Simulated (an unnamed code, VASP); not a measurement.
# ZnSe (Stilleite) in two plane-wave programs, part 2 of 2

One calculation is typed for both programs; each brings its own data sets. How far apart do they land? The cell is taken from a series of runs on this material, whose earlier steps may have relaxed, scaled, displaced or heated it; both programs get it as it stands.

VASP 6.6.1 and the unnamed code.

So far: The structure; the unnamed code: zone-centre phonons, PBE.

### 3. VASP: zone-centre phonons, PBE

Level of this step: PBE; plane waves and PAW (Zn, Se) (VASP).

The same cell, functional and mesh now go to VASP, with its own data sets.

Lines of VASP's logs that name or quote its potential files are left out.

Contents of INCAR:

```
SYSTEM = ZnSe
PREC = Accurate
ENCUT = 500
EDIFF = 1E-08
NELM = 120
ISMEAR = 0
SIGMA = 0.01
LREAL = .FALSE.
ALGO = Normal
GGA = PE
NBANDS = 15
LORBIT = 11
LWAVE = .FALSE.
LCHARG = .FALSE.
ISIF = 2
IBRION = 8
LEPSILON = .TRUE.
LASPH = .TRUE.
GGA_COMPAT = .FALSE.
EFERMI = MIDGAP
KPAR = 2
```

Contents of POSCAR:

```
ZnSe
1.0
   -0.0603738108      2.8632669978      2.8632669978
    2.8632669978     -0.0603738108      2.8632669978
    2.8632669978      2.8632669978     -0.0603738108
Zn Se
1 1
Direct
    0.0015809037      0.0015809037      0.0015809037
    0.7484190963      0.7484190963      0.7484190963
```

Contents of KPOINTS:

```
Automatic mesh
0
Gamma
12 12 12
0 0 0
```

The projector-augmented-wave data sets are Zn and Se (PBE family, release 64).

Started as:

```
> mpirun -np 2 vasp_std
```

Numbers of over 12 decimals in the logs are rounded to 6 here.

What it wrote:

```text
[banner, memory and clock lines left out]
running    2 mpi-ranks, on    1 nodes
 distrk:  each k-point on    1 cores,    2 groups
 distr:  one band on    1 cores,    1 groups

 POSCAR found type information on POSCAR ZnSe
 POSCAR found :  2 types and       2 ions
 LDA part: xc-table for (Slater+PW92), standard interpolation
 POSCAR, INCAR and KPOINTS ok, starting setup
 FFT: planning ... GRIDC
 FFT: planning ... GRID_SOFT
 FFT: planning ... GRID
 WAVECAR not read
 entering main loop
       N       E                     dE             d eps       ncg     rms          rms(c)
DAV:   1     0.849634531383E+02    0.84963E+02   -0.86245E+03  5670   0.131E+03
DAV:   2    -0.812946474417E+00   -0.85776E+02   -0.81275E+02  6328   0.252E+02
DAV:   3    -0.626750740002E+01   -0.54546E+01   -0.54303E+01  6818   0.628E+01
DAV:   4    -0.631436191885E+01   -0.46855E-01   -0.46847E-01  6818   0.627E+00
DAV:   5    -0.631460039615E+01   -0.23848E-03   -0.23848E-03  7231   0.406E-01    0.426E+00
DAV:   6    -0.603848861547E+01    0.27611E+00   -0.57427E-01  8424   0.241E+01    0.329E+00
DAV:   7    -0.602098806859E+01    0.17501E-01   -0.15469E-01  6377   0.360E+00    0.140E+00
DAV:   8    -0.602091774174E+01    0.70327E-04   -0.43719E-03  6925   0.602E-01    0.423E-01
DAV:   9    -0.602120658342E+01   -0.28884E-03   -0.10396E-03  6615   0.248E-01    0.688E-02
DAV:  10    -0.602130159295E+01   -0.95010E-04   -0.12772E-04  7071   0.905E-02    0.155E-02
DAV:  11    -0.602131285816E+01   -0.11265E-04   -0.25581E-05  6398   0.372E-02    0.520E-03
DAV:  12    -0.602131412966E+01   -0.12715E-05   -0.28196E-06  7385   0.156E-02    0.365E-03
DAV:  13    -0.602131421833E+01   -0.88671E-07   -0.69744E-07  6377   0.816E-03    0.763E-04
DAV:  14    -0.602131426934E+01   -0.51010E-07   -0.50343E-08  7583   0.400E-03    0.353E-04
DAV:  15    -0.602131427597E+01   -0.66309E-08   -0.84430E-09  5033   0.189E-03
   1 F= -.60213143E+01 E0= -.60213143E+01  d E =0.000000E+00
 Linear response reoptimize wavefunctions to high precision
DAV:   1    -0.602131428365E+01   -0.76843E-08   -0.13914E-09  5777   0.299E-04
DAV:   2    -0.602131428367E+01   -0.19554E-10   -0.71061E-11  3409   0.721E-05
 Linear response G [H, r] |phi>, progress :
  Direction:   1
       N       E                     dE             d eps       ncg     rms
RMM:   1    -0.512223762683E+02   -0.51222E+02    0.16484E+02  9278   0.659E+01
RMM:   2    -0.525711336502E+02   -0.13488E+01   -0.85278E+00  9772   0.209E+01
RMM:   3    -0.527016809475E+02   -0.13055E+00   -0.24726E-01 10079   0.405E+00
RMM:   4    -0.527132598811E+02   -0.11579E-01   -0.20059E-02 10778   0.796E-01
RMM:   5    -0.527132621743E+02   -0.22932E-05   -0.13867E-03 10813   0.202E-01
RMM:   6    -0.527132987136E+02   -0.36539E-04   -0.32720E-04 11070   0.546E-02
RMM:   7    -0.527132862419E+02    0.12472E-04   -0.55609E-05 10915   0.170E-02
RMM:   8    -0.527132846416E+02    0.16002E-05   -0.60294E-05  9409   0.564E-03
RMM:   9    -0.527132832524E+02    0.13892E-05   -0.71505E-05  8493   0.216E-03
RMM:  10    -0.527132828412E+02    0.41123E-06   -0.54473E-05  7896   0.101E-03
RMM:  11    -0.527132827152E+02    0.12596E-06   -0.68704E-05  7187   0.643E-04
RMM:  12    -0.527132827279E+02   -0.12678E-07   -0.51814E-05  6530   0.513E-04
RMM:  13    -0.527132827612E+02   -0.33274E-07   -0.71711E-05  5754   0.470E-04
RMM:  14    -0.527132827611E+02    0.10344E-09   -0.56260E-05  5151   0.457E-04
RMM:  15    -0.527132828248E+02   -0.63679E-07   -0.73902E-05  4642   0.456E-04
RMM:  16    -0.527132826976E+02    0.12713E-06   -0.55319E-05  4344   0.462E-04
 Linear response G [H, r] |phi>, progress :
  Direction:   2
       N       E                     dE             d eps       ncg     rms
RMM:   1    -0.539754426807E+02   -0.53975E+02    0.12536E+02  9422   0.637E+01
RMM:   2    -0.568707338301E+02   -0.28953E+01   -0.78528E+00  9657   0.194E+01
RMM:   3    -0.569655157490E+02   -0.94782E-01   -0.41862E-01 10221   0.372E+00
RMM:   4    -0.569577060400E+02    0.78097E-02   -0.63976E-02 10835   0.725E-01
RMM:   5    -0.569547281015E+02    0.29779E-02   -0.17941E-02 10767   0.180E-01
RMM:   6    -0.569536124076E+02    0.11157E-02   -0.54351E-03 11100   0.493E-02
RMM:   7    -0.569532571849E+02    0.35522E-03   -0.20649E-03 11002   0.157E-02
RMM:   8    -0.569531440264E+02    0.11316E-03   -0.14784E-03  9456   0.576E-03
RMM:   9    -0.569531173478E+02    0.26679E-04   -0.11689E-03  8566   0.264E-03
RMM:  10    -0.569531044772E+02    0.12871E-04   -0.11339E-03  7976   0.162E-03
RMM:  11    -0.569531007750E+02    0.37021E-05   -0.10719E-03  7022   0.130E-03
RMM:  12    -0.569530992662E+02    0.15088E-05   -0.10657E-03  6377   0.117E-03
RMM:  13    -0.569530984355E+02    0.83071E-06   -0.10459E-03  5808   0.114E-03
RMM:  14    -0.569530977425E+02    0.69304E-06   -0.10479E-03  5346   0.115E-03
RMM:  15    -0.569530975589E+02    0.18356E-06   -0.99192E-04  4925   0.112E-03
 Linear response G [H, r] |phi>, progress :
  Direction:   3
[...]
N       E                     dE             d eps       ncg     rms          rms(c)
RMM:   1    -0.856889331858E+00   -0.85689E+00   -0.35858E+00  8446   0.357E+00
RMM:   2    -0.953345383046E+00   -0.96456E-01   -0.15393E-02  9966   0.698E-01
RMM:   3    -0.953767637329E+00   -0.42225E-03   -0.43667E-04  9928   0.103E-01
[...]
RMM:   5    -0.963383454091E+00   -0.18936E-01   -0.15059E-03 24471   0.233E-01    0.340E-02
RMM:   6    -0.965026757026E+00   -0.16433E-02   -0.72401E-05 23182   0.488E-02    0.215E-02
RMM:   7    -0.966250107745E+00   -0.12234E-02   -0.29327E-05 24381   0.279E-02    0.254E-03
RMM:   8    -0.966451396644E+00   -0.20129E-03   -0.45048E-06 25974   0.550E-03    0.131E-03
RMM:   9    -0.966444910943E+00    0.64857E-05   -0.85125E-07 25628   0.148E-03    0.351E-04
RMM:  10    -0.966451502705E+00   -0.65918E-05   -0.67766E-07 24853   0.589E-04    0.128E-04
RMM:  11    -0.966449996392E+00    0.15063E-05   -0.15923E-07 22930   0.226E-04    0.281E-05
RMM:  12    -0.966449099190E+00    0.89720E-06    0.69973E-09 17887   0.772E-05    0.702E-06
 change of polarisation eV/A/(eV/A) component  1 :     1.775     0.318    -0.332
 dielectric tensor                  component  1 :     7.632     1.186    -1.242
 Linear response to external field, progress :
  Direction:   2
       N       E                     dE             d eps       ncg     rms          rms(c)
RMM:   1    -0.843101932435E+00   -0.84310E+00   -0.35908E+00 21114   0.352E+00
RMM:   2    -0.938646812045E+00   -0.95545E-01   -0.16351E-02 25087   0.702E-01    0.145E+00
RMM:   3    -0.908382045820E+00    0.30265E-01   -0.26293E-02 24329   0.861E-01    0.804E-01
RMM:   4    -0.944433439129E+00   -0.36051E-01   -0.33157E-02 25093   0.959E-01    0.169E-01
RMM:   5    -0.963365790848E+00   -0.18932E-01   -0.14235E-03 24467   0.233E-01    0.340E-02
RMM:   6    -0.965023437076E+00   -0.16576E-02   -0.62008E-05 23184   0.489E-02    0.215E-02
RMM:   7    -0.966246229805E+00   -0.12228E-02   -0.15780E-05 24381   0.279E-02    0.256E-03
RMM:   8    -0.966449024290E+00   -0.20279E-03    0.31022E-08 25973   0.552E-03    0.131E-03
RMM:   9    -0.966442845719E+00    0.61786E-05    0.34427E-07 25581   0.147E-03    0.355E-04
RMM:  10    -0.966449528330E+00   -0.66826E-05   -0.22285E-07 24904   0.598E-04    0.128E-04
RMM:  11    -0.966448092690E+00    0.14356E-05   -0.42467E-08 22904   0.225E-04    0.284E-05
RMM:  12    -0.966447214049E+00    0.87864E-06   -0.86657E-08 17931   0.778E-05    0.704E-06
 change of polarisation eV/A/(eV/A) component  2 :     0.213     1.775    -0.228
 dielectric tensor                  component  2 :     0.795     7.632    -0.852
 Linear response to external field, progress :
  Direction:   3
       N       E                     dE             d eps       ncg     rms          rms(c)
RMM:   1    -0.843971257270E+00   -0.84397E+00   -0.35995E+00 21090   0.352E+00
RMM:   2    -0.938636084796E+00   -0.94665E-01   -0.16361E-02 25084   0.701E-01    0.145E+00
RMM:   3    -0.908389505427E+00    0.30247E-01   -0.26391E-02 24318   0.862E-01    0.804E-01
RMM:   4    -0.944448706365E+00   -0.36059E-01   -0.33297E-02 25085   0.959E-01    0.169E-01
RMM:   5    -0.963373963578E+00   -0.18925E-01   -0.14647E-03 24456   0.233E-01    0.340E-02
RMM:   6    -0.965024658885E+00   -0.16507E-02   -0.47700E-05 23179   0.488E-02    0.215E-02
RMM:   7    -0.966249174393E+00   -0.12245E-02   -0.23309E-05 24375   0.278E-02    0.254E-03
RMM:   8    -0.966450273637E+00   -0.20110E-03   -0.22535E-06 25975   0.549E-03    0.131E-03
RMM:   9    -0.966444185748E+00    0.60879E-05   -0.24945E-07 25636   0.147E-03    0.350E-04
RMM:  10    -0.966450783348E+00   -0.65976E-05   -0.32249E-07 24858   0.588E-04    0.127E-04
RMM:  11    -0.966449318284E+00    0.14651E-05   -0.72875E-08 22909   0.224E-04    0.279E-05
RMM:  12    -0.966448432183E+00    0.88610E-06    0.32232E-08 17866   0.764E-05    0.694E-06
 change of polarisation eV/A/(eV/A) component  3 :     0.318    -0.332     1.775
 dielectric tensor                  component  3 :     1.186    -1.242     7.632
 Linear response DOF=           2
 Linear response progress:
  Degree of freedom:   1/  2
       N       E                     dE             d eps       ncg     rms          rms(c)
RMM:   1    -0.211756058279E+00   -0.21176E+00   -0.19867E-02 19959   0.192E+00
RMM:   2    -0.210371752308E+00    0.13843E-02   -0.20986E-03 22739   0.320E-01    0.772E-02
RMM:   3    -0.210036477150E+00    0.33528E-03   -0.25295E-05 25647   0.411E-02    0.469E-02
RMM:   4    -0.209575129603E+00    0.46135E-03   -0.20516E-05 26063   0.312E-02    0.268E-03
RMM:   5    -0.209579953802E+00   -0.48242E-05    0.15585E-07 27032   0.463E-03    0.106E-03
RMM:   6    -0.209577239087E+00    0.27147E-05   -0.16854E-07 26862   0.208E-03    0.397E-04
RMM:   7    -0.209575880652E+00    0.13584E-05    0.27089E-08 27143   0.606E-04    0.135E-04
RMM:   8    -0.209576340125E+00   -0.45947E-06   -0.49642E-09 27564   0.220E-04    0.308E-05
RMM:   9    -0.209576498871E+00   -0.15875E-06    0.27730E-09 27795   0.777E-05    0.698E-06
RMM:  10    -0.209576495110E+00    0.37616E-08   -0.88965E-10 27665   0.159E-05    0.418E-06
 first order change of Fermi-energy   0.31522E+00
 force on displaced ion       1 direction 1 :  -4.530  -0.161  -0.161
 Born effective charge ion    1 direction 1 :   2.153  -0.037  -0.037
 Linear response progress:
  Degree of freedom:   2/  2
       N       E                     dE             d eps       ncg     rms          rms(c)
RMM:   1    -0.825963518234E-01   -0.82596E-01    0.10594E-01 34620   0.162E+00
RMM:   2    -0.822067994546E-01    0.38955E-03   -0.28412E-03 22288   0.432E-01    0.106E-01
RMM:   3    -0.824254297761E-01   -0.21863E-03   -0.12210E-04 25027   0.870E-02    0.590E-02
RMM:   4    -0.828289971465E-01   -0.40357E-03   -0.37175E-05 25147   0.447E-02    0.743E-03
RMM:   5    -0.828487807559E-01   -0.19784E-04   -0.51778E-07 25397   0.827E-03    0.406E-03
RMM:   6    -0.828403264771E-01    0.84543E-05   -0.18182E-08 25121   0.243E-03    0.134E-03
RMM:   7    -0.828393720959E-01    0.95438E-06   -0.74707E-08 24752   0.970E-04    0.185E-04
RMM:   8    -0.828413664188E-01   -0.19943E-05   -0.15469E-09 25516   0.241E-04    0.568E-05
RMM:   9    -0.828414064111E-01   -0.39992E-07    0.51613E-11 24569   0.132E-04    0.135E-05
RMM:  10    -0.828412664577E-01    0.13995E-06    0.13209E-09 26521   0.242E-05    0.778E-06
RMM:  11    -0.828413010809E-01   -0.34623E-07    0.53536E-10 23517   0.110E-05    0.265E-06
RMM:  12    -0.828413101480E-01   -0.90671E-08    0.13234E-09 22687   0.499E-06    0.686E-07
 first order change of Fermi-energy  -0.31474E+00
 force on displaced ion       2 direction 1 :  -4.575  -0.157  -0.157
 Born effective charge ion    2 direction 1 :  -2.159   0.036   0.036
 Born effective charges drift removed
 Linear response finished
```

Parts of OUTCAR (step 3):

```text
ion  position               nearest neighbor table
   1  0.002  0.002  0.002-   2 2.48   2 2.51   2 2.51   2 2.51
   2  0.748  0.748  0.748-   1 2.48   1 2.51   1 2.51   1 2.51

  LATTYP: Found a trigonal (rhomboedric) cell.
 ALAT       =     4.0497210766
 COS(alpha) =     0.4788079222

 Subroutine GETGRP returns: Found  6 space group operations
 (whereof  6 operations were pure point group operations)

The static configuration has the point symmetry C_3v.

 Found    189 irreducible k-points:

   k-points           NKPTS =    189   k-points in BZ     NKDIM =    189   number of bands    NBANDS=     15

   dimension x,y,z NGX =    30 NGY =   30 NGZ =   30
   dimension x,y,z NGXF=    60 NGYF=   60 NGZF=   60

   ENCUT  =  500.0 eV  36.75 Ry    6.06 a.u.   7.38  7.38  7.38*2*pi/ulx,y,z

   NELECT =      18.0000    total number of electrons

 k-points in reciprocal lattice and weights: Automatic mesh
   0.00000000  0.00000000  0.00000000       0.001
   0.08333333  0.00000000 -0.00000000       0.003
   0.16666667  0.00000000  0.00000000       0.003
   0.25000000  0.00000000  0.00000000       0.003
   0.33333333  0.00000000 -0.00000000       0.003
   0.41666667  0.00000000  0.00000000       0.003
   0.50000000  0.00000000  0.00000000       0.002
   0.08333333  0.08333333  0.00000000       0.003
   0.16666667  0.08333333  0.00000000       0.007
[...]
-0.41666667  0.50000000  0.41666667       0.003
   0.50000000  0.50000000  0.50000000       0.001

 average (electrostatic) potential at core
       1 -37.4746       2 -56.3621

  Total       -0.3925333     -0.3925333     -0.3925333      0.2241964      0.2241964      0.2241964
  in kB      -12.9852478    -12.9852478    -12.9852478      7.4165575      7.4165575      7.4165575
  external PRESSURE =     -12.9852478 kB  Pullay stress =       0.0000000 kB

  energy-cutoff  :      500.00
  volume of cell :       48.43
      direct lattice vectors                 reciprocal lattice vectors
    -0.060373811  2.863266998  2.863266998    -0.169197400  0.172841881  0.172841881
     2.863266998 -0.060373811  2.863266998     0.172841881 -0.169197400  0.172841881
     2.863266998  2.863266998 -0.060373811     0.172841881  0.172841881 -0.169197400

 POSITION                                       TOTAL-FORCE (eV/Angst)
 -----------------------------------------------------------------------------------
      0.00896      0.00896      0.00896         0.001494      0.001494      0.001494
      4.24066      4.24066      4.24066        -0.001494     -0.001494     -0.001494
 -----------------------------------------------------------------------------------
    total drift:                                0.000217      0.000217      0.000218

 MACROSCOPIC STATIC DIELECTRIC TENSOR (including local field effects in DFT)
 ------------------------------------------------------
           7.631873    -0.027968    -0.027968
          -0.027968     7.631873    -0.027968
          -0.027968    -0.027968     7.631873
 ------------------------------------------------------

 PIEZOELECTRIC TENSOR (including local field effects)  for field in x, y, z        (C/m^2)
          XX          YY          ZZ          XY          YZ          ZX
  --------------------------------------------------------------------------------
  x     0.03254    -0.02850    -0.02850     0.00322     0.73362     0.00322
  y    -0.02850     0.03254    -0.02850     0.00322     0.00322     0.73362
  z    -0.02850    -0.02850     0.03254     0.73362     0.00322     0.00322

 BORN EFFECTIVE CHARGES (including local field effects) (in |e|, cummulative output)
 ---------------------------------------------------------------------------------
 ion    1
    1     2.15578    -0.03663    -0.03663
    2    -0.03663     2.15578    -0.03663
    3    -0.03663    -0.03663     2.15578
 ion    2
    1    -2.15578     0.03663     0.03663
    2     0.03663    -2.15578     0.03663
    3     0.03663     0.03663    -2.15578

 Eigenvectors and eigenvalues of the dynamical matrix
 ----------------------------------------------------

   1 f  =    5.767555 THz    36.238615 2PiTHz  192.384916 cm-1    23.852679 meV
             X         Y         Z           dx          dy          dz
      0.008958  0.008958  0.008958    -0.426266   -0.426266   -0.426266
      4.240662  4.240662  4.240662     0.389398    0.389398    0.389398

   2 f  =    5.477641 THz    34.417034 2PiTHz  182.714437 cm-1    22.653693 meV
             X         Y         Z           dx          dy          dz
      0.008958  0.008958  0.008958    -0.600715    0.262146    0.338569
      4.240662  4.240662  4.240662     0.549755   -0.239908   -0.309847

   3 f  =    5.477641 THz    34.417034 2PiTHz  182.714437 cm-1    22.653693 meV
             X         Y         Z           dx          dy          dz
      0.008958  0.008958  0.008958     0.044122   -0.542296    0.498173
      4.240662  4.240662  4.240662    -0.040379    0.496292   -0.455912

   4 f/i=    0.010980 THz     0.068991 2PiTHz    0.366265 cm-1     0.045411 meV
             X         Y         Z           dx          dy          dz
      0.008958  0.008958  0.008958     0.389398    0.389398    0.389398
      4.240662  4.240662  4.240662     0.426266    0.426266    0.426266

   5 f/i=    0.015377 THz     0.096615 2PiTHz    0.512914 cm-1     0.063593 meV
             X         Y         Z           dx          dy          dz
      0.008958  0.008958  0.008958    -0.314595   -0.234708    0.549303
      4.240662  4.240662  4.240662    -0.343757   -0.256464    0.600221

   6 f/i=    0.015377 THz     0.096615 2PiTHz    0.512914 cm-1     0.063593 meV
             X         Y         Z           dx          dy          dz
      0.008958  0.008958  0.008958     0.452649   -0.498772    0.046123
      4.240662  4.240662  4.240662     0.494608   -0.545006    0.050399

 MACROSCOPIC STATIC DIELECTRIC TENSOR IONIC CONTRIBUTION
 ------------------------------------------------------
           3.833990    -0.253434    -0.253434
          -0.253434     3.833990    -0.253434
          -0.253434    -0.253434     3.833990
 ------------------------------------------------------

 ELASTIC MODULI CONTR FROM IONIC RELAXATION (kBar)
 Direction    XX          YY          ZZ          XY          YZ          ZX
 --------------------------------------------------------------------------------
 XX          -2.7995     -2.7975     -2.7975    -10.9701    -10.5389    -10.9334
 YY          -2.7975     -2.7995     -2.7975    -10.9334    -10.9701    -10.5389
 ZZ          -2.7975     -2.7975     -2.7995    -10.5389    -10.9334    -10.9701
 XY         -10.9701    -10.9334    -10.5389    -98.7615    -13.3091    -13.3091
 YZ         -10.5389    -10.9701    -10.9334    -13.3091    -98.7615    -13.3091
 ZX         -10.9334    -10.5389    -10.9701    -13.3091    -13.3091    -98.7615
 --------------------------------------------------------------------------------

 PIEZOELECTRIC TENSOR IONIC CONTR  for field in x, y, z        (C/m^2)
          XX          YY          ZZ          XY          YZ          ZX
  --------------------------------------------------------------------------------
  x    -0.05062    -0.05332    -0.05332     0.00694    -0.57222    -0.04246
  y    -0.05332    -0.05062    -0.05332    -0.04246     0.00694    -0.57222
  z    -0.05332    -0.05332    -0.05062    -0.57222    -0.04246     0.00694
```

### 4. Comparison

Known differences besides the potentials themselves: fixed occupations in the unnamed code, narrow Gaussian smearing in VASP; VASP's response is taken on the typed mesh, the unnamed code refines its own for the field response alone; the data sets hold 28 valence electrons in the unnamed code (on its PAW soft_1 files) and 18 in VASP; the cutoff is 420 eV in the unnamed code and 500 eV in VASP. Total energies have different zeros and are not compared.

Compared:

| quantity | unnamed code | VASP | difference |
| --- | --- | --- | --- |
| ε∞ xx | 7.49 | 7.63 | -1.85 % |
| ε∞ yy | 7.49 | 7.63 | -1.85 % |
| ε∞ zz | 7.49 | 7.63 | -1.85 % |
| Born charge of Zn1 (mean of the diagonal) (e) | 2.15 | 2.16 | -0.01 |
| Born charge of Se2 (mean of the diagonal) (e) | -2.15 | -2.16 | +0.01 |
| optical mode 1 to 2 (cm⁻¹) | 181.7 | 182.7 | -0.54 % |
| optical mode 3 (cm⁻¹) | 191.2 | 192.4 | -0.62 % |

Modes are paired by rising frequency, not by their patterns, so a pair may set unlike modes beside each other; they are those without the splitting of longitudinal modes.

### 5. Outcome

```
r.m.s. difference of the optical zone-centre modes, each program's sorted by frequency (zone-centre phonons, PBE) : 1.1 cm⁻¹
difference in ε∞ xx (zone-centre phonons, PBE)                                                                    : -1.8 %
```

The r.m.s. difference of the optical zone-centre modes, each program's sorted by frequency is 1.1 cm⁻¹ (zone-centre phonons, PBE). The data sets hold unlike numbers of valence electrons (28 in the unnamed code and 18 in VASP), so part of the differences may come from the potentials. Among the rows given in per cent, the largest difference of the zone-centre phonons, PBE pair is in ε∞ xx, -1.8 %. How closely two codes agree says nothing of how well the functional describes the real material.

[Lines on the potential files, build, host, timing and source positions are cut from VASP's logs without a mark.]

[Logs are printed without paths, hosts, clocks, repeated set-up lines and the standing remarks that a program may print on its own settings, such as how far it seeks lower states.]

[Hosts, paths, dates, database ids (printed as entryN), source tags and the programs' standing remarks are cut or masked in the printed files.]

[VASP runs that did not converge can be left out without a line of their own.]
